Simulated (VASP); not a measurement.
# CdS, self-consistent run: which settings are enough?

CdS, Imm2 (no. 44), 2 atoms in the cell. PBE; PAW potentials Cd, S (PBE set). VASP 6.6.1. The cell is changed on purpose: last atom moved by 0.05 Å along z, cell strained by +1.5% along z.

Wanted: energy within 0.5 meV/atom; forces within 0.003 eV/Å.

What the run is for: forces; Accuracy asked: tight.

POSCAR:
```
CdS
1.0
    0.0000000000      2.9165000000      2.9602475000
    2.9165000000      0.0000000000      2.9602475000
    2.9165000000      2.9165000000      0.0000000000
Cd S
1 1
Direct
    0.0000000000      0.0000000000      0.0000000000
    0.7585719200      0.7585719200      0.7414280800
```

The series start from Plane-wave cutoff (eV): 360; k-point mesh: 7 × 7 × 7; Precision mode (PREC): Accurate; Electronic threshold (eV): 1e-6; Bands in all (NBANDS): 19; Aspherical gradient terms in the spheres (LASPH): yes; Electronic algorithm: ALGO=Normal; Support grid and gradient cutoff: ADDGRID=False GGA_COMPAT=False; Density mixing: defaults. Each series keeps the choices made before it, and each single choice may use up half of a tolerance.

## Plane-wave cutoff (eV)

| Plane-wave cutoff (eV) | Energy less reference (meV/atom) | Forces, largest deviation (eV/Å) | SCF iterations | Time (s) |
|---|---|---|---|---|
| 220 | 127.42 | 0.0063 | 12 | 9.5 |
| 280 | 6.61 | 0.0010 | 13 | 11 |
| 320 | 2.57 | 0.0001 | 13 | 12 |
| 360 | 2.45 | 0.0003 | 13 | 22 |
| 410 | 1.17 | 0.0004 | 13 | 22 |
| 480 | 0.20 | 0.0002 | 13 | 33 |
| 580 | 0.09 | 0.0001 | 13 | 38 |
| 720 (reference) | 0.00 | 0.0000 | 13 | 44 |

Chosen: 480, the loosest value from which every tighter one stays within half of the tolerance.

## k-point mesh

| k-point mesh | Energy less reference (meV/atom) | Forces, largest deviation (eV/Å) | SCF iterations | Time (s) |
|---|---|---|---|---|
| 2 × 2 × 2 | 469.03 | 0.0062 | 14 | 5.0 |
| 3 × 3 × 3 | 78.06 | 0.0000 | 14 | 6.9 |
| 4 × 4 × 4 | 16.47 | 0.0002 | 14 | 12 |
| 5 × 5 × 5 | 4.19 | 0.0002 | 13 | 14 |
| 7 × 7 × 7 | 0.42 | 0.0001 | 13 | 33 |
| 8 × 8 × 8 | 0.16 | 0.0000 | 13 | 46 |
| 10 × 10 × 10 | 0.03 | 0.0000 | 13 | 86 |
| 13 × 13 × 13 (reference) | 0.00 | 0.0000 | 13 | 154 |

Chosen: 8 × 8 × 8.

## Precision mode (PREC)

| Precision mode (PREC) | Energy less reference (meV/atom) | Forces, largest deviation (eV/Å) | SCF iterations | Time (s) |
|---|---|---|---|---|
| SingleN | -0.39 | 0.0026 | 13 | 18 |
| Normal | -0.02 | 0.0001 | 13 | 18 |
| Single | -0.18 | 0.0007 | 13 | 41 |
| Accurate (reference) | 0.00 | 0.0000 | 13 | 46 |

Chosen: Normal.

## Electronic threshold (eV)

| Electronic threshold (eV) | Energy less reference (meV/atom) | Forces, largest deviation (eV/Å) | SCF iterations | Time (s) |
|---|---|---|---|---|
| 0.001 | 0.10 | 0.0011 | 9 | 13 |
| 0.0001 | 0.00 | 0.0002 | 11 | 16 |
| 1e-5 | 0.00 | 0.0001 | 12 | 17 |
| 1e-6 | 0.00 | 0.0000 | 13 | 18 |
| 1e-7 | 0.00 | 0.0000 | 15 | 20 |
| 1e-8 (reference) | 0.00 | 0.0000 | 15 | 28 |

Chosen: 0.001.

## Bands in all (NBANDS)

| Bands in all (NBANDS) | Energy less reference (meV/atom) | Forces, largest deviation (eV/Å) | SCF iterations | Time (s) |
|---|---|---|---|---|
| 10 | 0.02 | 0.0007 | 9 | 15 |
| 11 | 0.03 | 0.0005 | 9 | 14 |
| 13 | 0.03 | 0.0008 | 9 | 16 |
| 15 | 0.02 | 0.0005 | 9 | 20 |
| 19 | 0.02 | 0.0003 | 9 | 13 |
| 29 (reference) | 0.00 | 0.0000 | 9 | 35 |

Chosen: 10.

## Aspherical gradient terms in the spheres (LASPH)

| Aspherical gradient terms in the spheres (LASPH) | Energy less reference (meV/atom) | Forces, largest deviation (eV/Å) | SCF iterations | Time (s) |
|---|---|---|---|---|
| no | 0.25 | 0.0006 | 9 | 12 |
| yes (reference) | 0.00 | 0.0000 | 9 | 15 |

Chosen: no.

## Electronic algorithm

| Electronic algorithm | Energy less reference (meV/atom) | Forces, largest deviation (eV/Å) | SCF iterations | Time (s) |
|---|---|---|---|---|
| ALGO=Normal | 0.00 | 0.0000 | 9 | 12 |
| ALGO=Fast | -0.21 | 0.0006 | 11 | 14 |
| ALGO=VeryFast | 18.62 | 0.0060 | 15 | 17 |
| ALGO=All ISEARCH=1 | -0.06 | 0.0020 | 11 | 14 |
| ALGO=All ISEARCH=0 | -0.06 | 0.0020 | 11 | 16 |
| ALGO=Damped TIME=0.4 | 0.53 | 0.0012 | 16 | 19 |
| ALGO=Damped TIME=0.1 | 1.33 | 0.0022 | 25 | 26 |

Chosen: ALGO=Normal; no other choice that stays within half of the tolerance saves 30 % of the time.

## Support grid and gradient cutoff

| Support grid and gradient cutoff | Energy less reference (meV/atom) | Forces, largest deviation (eV/Å) | SCF iterations | Time (s) |
|---|---|---|---|---|
| ADDGRID=False GGA_COMPAT=False | 0.00 | 0.0000 | 9 | 12 |
| ADDGRID=True GGA_COMPAT=False | 0.01 | 0.0001 | 9 | 13 |
| ADDGRID=False GGA_COMPAT=True | 0.00 | 0.0000 | 9 | 12 |

Chosen: ADDGRID=False GGA_COMPAT=False.

## Density mixing

| Density mixing | Energy less reference (meV/atom) | Forces, largest deviation (eV/Å) | SCF iterations | Time (s) |
|---|---|---|---|---|
| defaults | 0.00 | 0.0000 | 9 | 12 |
| WC=0 | 0.02 | 0.0003 | 9 | 12 |
| AMIX=0.4 IMIX=1 | 0.13 | 0.0014 | 9 | 11 |
| AMIX=0.8 | -0.11 | 0.0005 | 10 | 16 |
| AMIN=0.01 | 0.00 | 0.0000 | 9 | 14 |
| BMIX=2.0 | 0.70 | 0.0010 | 9 | 17 |
| AMIX=0.2 | -0.21 | 0.0004 | 10 | 14 |

Chosen: defaults.

## All choices together

| Input | Energy less reference (meV/atom) | Forces, largest deviation (eV/Å) | Time (s) |
|---|---|---|---|
| the program's defaults (naive) | 23.99 | 0.0021 | 2.3 |
| chosen settings | 0.44 | 0.0009 | 15 |
| reference settings throughout | 0.00 | 0.0000 | 566 |

The tolerance is met.

Values of the reference run: Forces: 0, 0, 0.256, 0, 0, -0.256 eV/Å.

1 cheaper combination failed this check first and made the worst setting one step tighter.

## The input

INCAR:
```
SYSTEM = CdS
ADDGRID = .False.
ALGO = Normal
EDIFF = 0.001
EFERMI = MIDGAP
ENCUT = 480
GGA = PE
GGA_COMPAT = .False.
ISIF = 2
ISMEAR = 0
LASPH = .True.
LCHARG = .False.
LREAL = .False.
LWAVE = .False.
NBANDS = 10
NELM = 120
PREC = Normal
SIGMA = 0.03
```

KPOINTS:
```
Automatic mesh
0
Gamma
  8 8 8
  0 0 0
```

Commands:
```
cat potpaw_PBE.64/Cd/POTCAR potpaw_PBE.64/S/POTCAR > POTCAR
mpirun -np 1 vasp_std > vasp.out
```

The chosen input took VASP 6.6.1 15 s on 1 core (Intel Xeon Platinum 8488C (Sapphire Rapids)), a shared host.

## An input that fails: too few electronic steps

The electronic loop stops at its limit of 5 steps.

Changes against the starting input:
```
- NELM = 120
+ NELM = 5
```
